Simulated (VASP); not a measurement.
# Si (Imma) in VASP: a series of runs

Si is run at these levels: PBE; tasks: single point.

All numbers are computed with VASP 6.6.1; they aren't measurements. Logs are shortened: lines on timing, memory, paths and dates and some standing lists are left out, and cuts for length are marked.

### Step 1. The cell of the first run

Symmetry: Imma, No. 74, orthorhombic system. The conventional cell has a = 3.840 Å, b = 3.840 Å, c = 5.431 Å, α = 90.00°, β = 90.00°, γ = 90.00°. Within 3.0 Å of Si (site symmetry mm2) lie 4 Si at 2.28 to 2.42 Å.

### Step 2. Single point, PBE (atoms displaced along a vibrational mode)

INCAR reads:

```
PREC = Accurate
ENCUT = 520
EDIFF = 1E-6
ISMEAR = 0
SIGMA = 0.05
LREAL = False
LASPH = True
NELM = 60
ALGO = Normal
ISIF = 2
LWAVE = False
LCHARG = False
GGA = PE
NBANDS = 11
```

KPOINTS reads:

```
regular mesh
0
Gamma
  10 10 10
```

POSCAR reads:

```
Si
1.0
    0.0000000000      2.7154700000      2.7154700000
    2.7154700000      0.0000000000      2.7154700000
    2.7154700000      2.7154700000      0.0000000000
Si
2
Direct
    0.4889521888      0.4889521888      0.5110478112
    0.7610478112      0.7610478112      0.7389521888
```

Potentials or basis: VASP PAW PBE potentials, release 64 (Si).

Command:

```
$ cat potpaw_PBE.64/Si/POTCAR > POTCAR
$ mpirun -np 1 vasp_std > vasp.out
```

OUTCAR:

```text
PREC = Accurate
   ENCUT = 520
   EDIFF = 1E-6
   ISMEAR = 0
   LREAL = False
   LASPH = True
   NELM = 60
   ISIF = 2
   GGA = PE

 ion  position               nearest neighbor table
   1  0.489  0.489  0.511-   2 2.28   2 2.28   2 2.42   2 2.42
   2  0.761  0.761  0.739-   1 2.28   1 2.28   1 2.42   1 2.42

  LATTYP: Found a face centered cubic cell.
 ALAT       =     5.4309400000

  Lattice vectors:

 A1 = (   0.0000000000,   2.7154700000,   2.7154700000)
 A2 = (   2.7154700000,   0.0000000000,   2.7154700000)
 A3 = (   2.7154700000,   2.7154700000,   0.0000000000)

Analysis of symmetry for initial positions (statically):
=====================================================================
 Subroutine PRICEL returns:
 Original cell was already a primitive cell.

 Routine SETGRP: Setting up the symmetry group for a
 face centered cubic supercell.

 Subroutine GETGRP returns: Found  8 space group operations
 (whereof  4 operations were pure point group operations)
 out of a pool of 48 trial point group operations.

The static configuration has the point symmetry C_2v.
 The point group associated with its full space group is D_2h.

Analysis of symmetry for dynamics (positions and initial velocities):
=====================================================================
 Subroutine PRICEL returns:
 Original cell was already a primitive cell.

 Routine SETGRP: Setting up the symmetry group for a
 face centered cubic supercell.

 Subroutine GETGRP returns: Found  8 space group operations
 (whereof  4 operations were pure point group operations)
 out of a pool of 48 trial point group operations.

The dynamic configuration has the point symmetry C_2v.
 The point group associated with its full space group is D_2h.

 Subroutine INISYM returns: Found  8 space group operations
 (whereof  4 operations are pure point group operations),
 and found     1 'primitive' translations

----------------------------------------------------------------------------------------

                                     Primitive cell

  volume of cell :      40.0465

  direct lattice vectors                    reciprocal lattice vectors
     0.000000000  2.715470000  2.715470000    -0.184130187  0.184130187  0.184130187
     2.715470000  0.000000000  2.715470000     0.184130187 -0.184130187  0.184130187
     2.715470000  2.715470000  0.000000000     0.184130187  0.184130187 -0.184130187

  length of vectors
     3.840254502  3.840254502  3.840254502     0.318922840  0.318922840  0.318922840

  position of ions in fractional coordinates (direct lattice)
     0.488952189  0.488952189  0.511047811
     0.761047811  0.761047811  0.738952189

  ion indices of the primitive-cell ions
   primitive index   ion index
                 1           1
                 2           2

----------------------------------------------------------------------------------------

 KPOINTS: regular mesh

Automatic generation of k-mesh.
 Grid dimensions read from file:
 generate k-points for:   10   10   10

 Generating k-lattice:

  Cartesian coordinates                     Fractional coordinates (reciprocal lattice)
    -0.018413019  0.018413019  0.018413019     0.100000000  0.000000000  0.000000000
     0.018413019 -0.018413019  0.018413019     0.000000000  0.100000000  0.000000000
     0.018413019  0.018413019 -0.018413019     0.000000000  0.000000000  0.100000000

  Length of vectors
     0.031892284  0.031892284  0.031892284

  Shift w.r.t. Gamma in fractional coordinates (k-lattice)
     0.000000000  0.000000000  0.000000000

 Subroutine IBZKPT returns following result:
 ===========================================

 Found    171 irreducible k-points:

 Following reciprocal coordinates:
            Coordinates               Weight
  0.000000  0.000000  0.000000      1.000000
  0.100000  0.000000  0.000000      4.000000
  0.000000  0.000000  0.100000      4.000000
  0.200000  0.000000  0.000000      4.000000
  0.000000  0.000000  0.200000      4.000000
  0.300000  0.000000  0.000000      4.000000
[... 16 lines left out ...]
  0.000000  0.400000  0.100000      8.000000
  0.100000  0.000000  0.400000      8.000000
 [... further k-points ...]
   k-points           NKPTS =    171   k-points in BZ     NKDIM =    171   number of bands    NBANDS=     11
   number of dos      NEDOS =    301   number of ions     NIONS =      2
   total plane-waves  NPLWV =  27000
   dimension x,y,z NGX =    30 NGY =   30 NGZ =   30
   dimension x,y,z NGXF=    60 NGYF=   60 NGZF=   60
   ions per type =               2
   NGX,Y,Z   is equivalent  to a cutoff of  12.99, 12.99, 12.99 a.u.
   NGXF,Y,Z  is equivalent  to a cutoff of  25.97, 25.97, 25.97 a.u.
 SYSTEM =  unknown system
   PREC   = accura    normal or accurate (medium, high low for compatibility)
   ISTART =      0    job   : 0-new  1-cont  2-samecut
   ICHARG =      2    charge: 1-file 2-atom 10-const
   ISPIN  =      1    spin polarized calculation?
   LNONCOLLINEAR =      F non collinear calculations
   LSORBIT =      F    spin-orbit coupling
   LASPH  =      T    aspherical Exc in radial PAW
   ENCUT  =  520.0 eV  38.22 Ry    6.18 a.u.   7.14  7.14  7.14*2*pi/ulx,y,z
   NELM   =     60;   NELMIN=  2; NELMDL= -5     # of ELM steps
   EDIFF  = 0.1E-05   stopping-criterion for ELM
   LREAL  =      F    real-space projection
[... 7 lines left out ...]
   TEBEG  =    0.0;   TEEND  =   0.0 temperature during run
   PSTRESS=    0.0 pullay stress
   NELECT =       8.0000    total number of electrons
   NUPDOWN=      -1.0000    fix difference up-down
   EMIN   =  10.00;   EMAX   =-10.00  energy-range for DOS
   EFERMI =   0.00;   METHOD = LEGACY
   ISMEAR =     0;   SIGMA  =   0.05  broadening in eV -4-tet -1-fermi 0-gaus
   EFERMI_NEDOS =   21; number of points for ismear=-14 and -15
   IALGO  =     38    algorithm
   IMIX   =      4    mixing-type and parameters
     AMIX     =   0.40;   BMIX     =  1.00
     AMIX_MAG =   1.60;   BMIX_MAG =  1.00
  volume/ion in A,a.u.               =      20.02       135.12
  Fermi-wavevector in a.u.,A,eV,Ry     =   0.957010  1.808487 12.461143  0.915868
  Thomas-Fermi vector in A             =   2.085990
   LORBIT       =      0    0 simple, 1 ext, 2 COOP (PROOUT), +10 PAW based schemes
   GGA     = PE    functional components
   LHFCALC =     F    Hartree Fock is set to
   AEXX    =    0.0000 exact exchange contribution
   IVDW    =     0    specifies the selected vdW correction
   LEPSILON=     F    determine dielectric tensor
   LRPA    =     F    only Hartree local field effects (RPA)
 non-spin polarized calculation
 Gauss-broadening in eV      SIGMA  =   0.05
  energy-cutoff  :      520.00
  volume of cell :       40.05
 maximum number of plane-waves:      1091
 NGX is ok and might be reduce to    30
   NGX = 15   NGY = 15   NGZ = 15

 number of electron       8.0000000 magnetization

 Free energy of the ion-electron system (eV)
  ---------------------------------------------------
  ext. energy  EPLUGINS =         0.00000000
  ---------------------------------------------------
  free energy    TOTEN  =       -10.74737750 eV

  energy without entropy =      -10.74731171  energy(sigma->0) =      -10.74734460

 E-fermi :   6.2598     XC(G=0):  -9.4114

 val. band max:        6.2414420822   @ k =   0.5000   0.5000   0.0000
 cond. band min:       6.2953676451   @ k =   0.4000   0.4000   0.0000
 fundamental gap:      0.0539255629
 Fermi energy:         6.2598131080

 k-point     1 :       0.0000    0.0000    0.0000
  band No.  band energies     occupation
      1      -6.1489      2.00000
      2       5.2493      2.00000
      3       5.8589      2.00000
      4       6.4015      0.00006
      5       8.0444      0.00000
      6       8.3337      0.00000
      7       8.7228      0.00000
      8       9.1758      0.00000
      9      13.5186      0.00000
     10      13.6106      0.00000
     11      13.7363      0.00000

 k-point     2 :       0.1000    0.0000    0.0000
  band No.  band energies     occupation
      1      -6.0158      2.00000
      2       4.3487      2.00000
      3       5.5128      2.00000
      4       6.1157      1.99995
      5       8.4135      0.00000
      6       8.4580      0.00000
      7       8.8694      0.00000
      8      10.0623      0.00000
      9      13.1224      0.00000
     10      13.1788      0.00000
     11      14.2866      0.00000

 k-point     3 :       0.0000    0.0000    0.1000
  band No.  band energies     occupation
      1      -6.0207      2.00000
      2       4.8865      2.00000
      3       5.1023      2.00000
      4       5.8954      2.00000
      5       8.1948      0.00000
      6       8.5263      0.00000
      7       8.9711      0.00000
      8      10.1580      0.00000
      9      13.2003      0.00000
     10      13.2774      0.00000
     11      14.3111      0.00000

 k-point     4 :       0.2000    0.0000    0.0000
  band No.  band energies     occupation
      1      -5.6218      2.00000
      2       2.5845      2.00000
      3       5.0808      2.00000
      4       5.6508      2.00000
      5       8.1262      0.00000
      6       8.9666      0.00000
      7       9.4784      0.00000
      8      11.7749      0.00000
      9      12.7122      0.00000
     10      12.7989      0.00000
     11      14.9416      0.00000
[... 239 lines left out ...]
 k-point    22 :       0.4000    0.1000    0.0000
  band No.  band energies     occupation
      1      -4.3630      2.00000
      2      -0.1441      2.00000
      3       3.9615      2.00000
      4       4.6383      2.00000
      5       8.1636      0.00000
      6       9.4965      0.00000
      7       9.7586      0.00000
      8      11.9161      0.00000
      9      14.9287      0.00000
     10      15.2913      0.00000
     11      15.8687      0.00000

 k-point    23 :       0.0000    0.4000    0.1000
  band No.  band energies     occupation
      1      -4.3479      2.00000
      2      -0.2068      2.00000
      3       4.1310      2.00000
      4       4.5523      2.00000
      5       8.0989      0.00000
      6       9.0489      0.00000
      7      10.2719      0.00000
      8      12.1974      0.00000
      9      14.6968      0.00000
     10      15.1072      0.00000
     11      15.8755      0.00000

 k-point    24 :       0.1000    0.0000    0.4000
  band No.  band energies     occupation
      1      -4.4695      2.00000
      2       0.2710      2.00000
      3       3.7981      2.00000
      4       4.5127      2.00000
      5       7.9636      0.00000
      6       9.0746      0.00000
      7       9.8020      0.00000
      8      12.2202      0.00000
      9      14.7500      0.00000
     10      15.6215      0.00000
     11      16.2589      0.00000

 [... further k-points ...]
[... 5 lines left out ...]
  --------------------------------------------------------------------------------------
  -------------------------------------------------------------------------------------
  Total        0.6872226      0.6872226      0.4398651     -1.2108232      0.0000000      0.0000000
  in kB       27.4943225     27.4943225     17.5980708    -48.4424733      0.0000000      0.0000000
  external PRESSURE =      24.1955719 kB  Pullay stress =       0.0000000 kB

 VOLUME and BASIS-vectors are now :
 -----------------------------------------------------------------------------
  energy-cutoff  :      520.00
  volume of cell :       40.05
      direct lattice vectors                 reciprocal lattice vectors
     0.000000000  2.715470000  2.715470000    -0.184130187  0.184130187  0.184130187
     2.715470000  0.000000000  2.715470000     0.184130187 -0.184130187  0.184130187
     2.715470000  2.715470000  0.000000000     0.184130187  0.184130187 -0.184130187

 POSITION                                       TOTAL-FORCE (eV/Angst)
 -----------------------------------------------------------------------------------
      2.71547      2.71547      2.65547         0.000000      0.000000      1.594843
      4.07320      4.07320      4.13320         0.000000      0.000000     -1.594843
 -----------------------------------------------------------------------------------
    total drift:                               -0.000000      0.000000     -0.000000

  FREE ENERGIE OF THE ION-ELECTRON SYSTEM (eV)
  ---------------------------------------------------
  free  energy   TOTEN  =       -10.7473775032 eV

  energy  without entropy=      -10.7473117051  energy(sigma->0) =      -10.74734460
```

Run time: 69 s. Hardware: 1 thread of Intel Xeon Platinum 8259CL at 2.50GHz (Skylake/Cascade Lake), shared host; peak memory 0.2 GiB.

What came out:

```yaml
Free_energy: -10.7474 eV
Pressure: 2.4 GPa
Largest_force: 1.595 eV/Å
Band_gap_on_the_k_mesh: zero (bands 4 and 5 overlap by 0.16 eV)
```

Forces in eV/Å, atoms in the order of the input:
```
Si   0.000  0.000  1.595
Si   0.000  0.000 -1.595
```

Caveat: the cell differs from its parent crystal (atoms displaced along a vibrational mode); semilocal functionals underestimate gaps, so a narrow gap can read as zero; forces of over 1 eV/Å act on the atoms, so gaps and moduli don't describe the material at rest.

### Step 3. Single point, PBE (atoms displaced along a vibrational mode)

INCAR reads:

```
SYSTEM = Si
PREC = Accurate ; ENCUT = 520
EDIFF = 1E-7 ; ISMEAR = 0
SIGMA = 0.05 ; LREAL = .False.
LASPH = .True. ; NELM = 60
ALGO = Normal ; ISIF = 2
LWAVE = .False. ; LCHARG = .False.
GGA = PE ; NBANDS = 11
```

KPOINTS reads:

```
regular mesh
0
Gamma
  10 10 10
  0 0 0
```

POSCAR reads:

```
Si
1.0
    0.0000000000      2.7154700000      2.7154700000
    2.7154700000      0.0000000000      2.7154700000
    2.7154700000      2.7154700000      0.0000000000
Si
2
Direct
    0.5055239056      0.5055239056      0.4944760944
    0.7444760944      0.7444760944      0.7555239056
```

Potentials or basis: VASP PAW PBE potentials, release 64 (Si).

Command:

```
$ cat potpaw_PBE.64/Si/POTCAR > POTCAR
$ mpirun -np 1 vasp_std > vasp.out
```

OUTCAR:

```text
SYSTEM = Si
   PREC = Accurate
   ENCUT = 520
   EDIFF = 1E-7
   ISMEAR = 0
   LREAL = .False.
   LASPH = .True.
   NELM = 60
   ISIF = 2
   GGA = PE

 ion  position               nearest neighbor table
   1  0.506  0.506  0.494-   2 2.32   2 2.32   2 2.39   2 2.39
   2  0.744  0.744  0.756-   1 2.32   1 2.32   1 2.39   1 2.39

  LATTYP: Found a face centered cubic cell.
 ALAT       =     5.4309400000

  Lattice vectors:

 A1 = (   0.0000000000,   2.7154700000,   2.7154700000)
 A2 = (   2.7154700000,   0.0000000000,   2.7154700000)
 A3 = (   2.7154700000,   2.7154700000,   0.0000000000)
[... 515 lines left out ...]
      7      10.0905      0.00000
      8      12.2082      0.00000
      9      14.7557      0.00000
     10      15.2233      0.00000
     11      15.9845      0.00000

 [... further k-points ...]
[... 5 lines left out ...]
  --------------------------------------------------------------------------------------
  -------------------------------------------------------------------------------------
  Total        0.5336080      0.5336080      0.4734960      0.5963645      0.0000000      0.0000000
  in kB       21.3485255     21.3485255     18.9435728     23.8592802      0.0000000      0.0000000
  external PRESSURE =      20.5468746 kB  Pullay stress =       0.0000000 kB

 VOLUME and BASIS-vectors are now :
 -----------------------------------------------------------------------------
  energy-cutoff  :      520.00
  volume of cell :       40.05
      direct lattice vectors                 reciprocal lattice vectors
     0.000000000  2.715470000  2.715470000    -0.184130187  0.184130187  0.184130187
     2.715470000  0.000000000  2.715470000     0.184130187 -0.184130187  0.184130187
     2.715470000  2.715470000  0.000000000     0.184130187  0.184130187 -0.184130187

 POSITION                                       TOTAL-FORCE (eV/Angst)
 -----------------------------------------------------------------------------------
      2.71547      2.71547      2.74547         0.000000      0.000000     -0.812479
      4.07320      4.07320      4.04321        -0.000000     -0.000000      0.812479
 -----------------------------------------------------------------------------------
    total drift:                                0.000000     -0.000000      0.000000

  FREE ENERGIE OF THE ION-ELECTRON SYSTEM (eV)
  ---------------------------------------------------
  free  energy   TOTEN  =       -10.8197946632 eV

  energy  without entropy=      -10.8197945685  energy(sigma->0) =      -10.81979462
```

OSZICAR:

```text
N       E                     dE             d eps       ncg     rms          rms(c)
DAV:   1     0.860907929780E+01    0.86091E+01   -0.33209E+03  3762   0.589E+02
DAV:   2    -0.104173032932E+02   -0.19026E+02   -0.18308E+02  5006   0.864E+01
DAV:   3    -0.109961540599E+02   -0.57885E+00   -0.57695E+00  4827   0.133E+01
DAV:   4    -0.110006515228E+02   -0.44975E-02   -0.44966E-02  4529   0.147E+00
DAV:   5    -0.110006959909E+02   -0.44468E-04   -0.44467E-04  4818   0.138E-01    0.489E+00
DAV:   6    -0.108753945655E+02    0.12530E+00   -0.71616E-02  4347   0.110E+00    0.298E+00
DAV:   7    -0.108183140741E+02    0.57080E-01   -0.13776E-01  4336   0.164E+00    0.185E-01
DAV:   8    -0.108195674266E+02   -0.12534E-02   -0.61142E-03  4353   0.424E-01    0.820E-02
DAV:   9    -0.108197671118E+02   -0.19969E-03   -0.19022E-04  4651   0.853E-02    0.604E-02
DAV:  10    -0.108197938470E+02   -0.26735E-04   -0.23237E-05  4464   0.276E-02    0.576E-03
DAV:  11    -0.108197944620E+02   -0.61494E-06   -0.22602E-06  4628   0.783E-03    0.345E-03
DAV:  12    -0.108197946531E+02   -0.19114E-06   -0.33721E-07  4346   0.365E-03    0.147E-03
DAV:  13    -0.108197946632E+02   -0.10097E-07   -0.19623E-08  2990   0.778E-04
   1 F= -.10819795E+02 E0= -.10819795E+02  d E =-.946942E-07
```

Run time: 73 s. Hardware: 1 thread of Intel Xeon Platinum 8259CL at 2.50GHz (Skylake/Cascade Lake), shared host; peak memory 0.2 GiB.

What came out:

```yaml
Free_energy: -10.8198 eV
Pressure: 2.1 GPa
Largest_force: 0.812 eV/Å
Band_gap_on_the_k_mesh: 0.26 eV (least direct gap 2.10 eV)
```

Forces on the atoms (eV/Å):
```
Si   0.000  0.000 -0.812
Si   0.000  0.000  0.812
```

Stress tensor (GPa, compression positive):
```
2.13 2.39 0.00
2.39 2.13 0.00
0.00 0.00 1.89
```

Levels at points of the mesh, in eV from the valence-band top:
| k point | band 1 | band 2 | band 3 | band 4 | band 5 | band 6 | band 7 | band 8 |
| --- | --- | --- | --- | --- | --- | --- | --- | --- |
| (0.00, 0.00, 0.00) | -12.25 | -0.58 | -0.28 | 0.00 | 2.10 | 2.26 | 2.44 | 3.08 |
| (0.50, 0.00, 0.00) | -9.99 | -7.11 | -1.68 | -1.36 | 1.21 | 2.81 | 3.17 | 7.38 |
| (0.00, 0.00, 0.50) | -9.85 | -7.40 | -1.60 | -1.30 | 1.28 | 2.92 | 3.29 | 7.48 |
| (0.50, 0.50, 0.00) | -8.29 | -7.91 | -3.25 | -3.04 | 0.28 | 0.56 | 9.78 | 9.86 |
| (0.00, 0.50, 0.50) | -8.11 | -8.11 | -3.13 | -3.13 | 0.41 | 0.41 | 9.83 | 9.83 |

Caveat: the cell differs from its parent crystal (atoms displaced along a vibrational mode). A k mesh can miss the band edges.
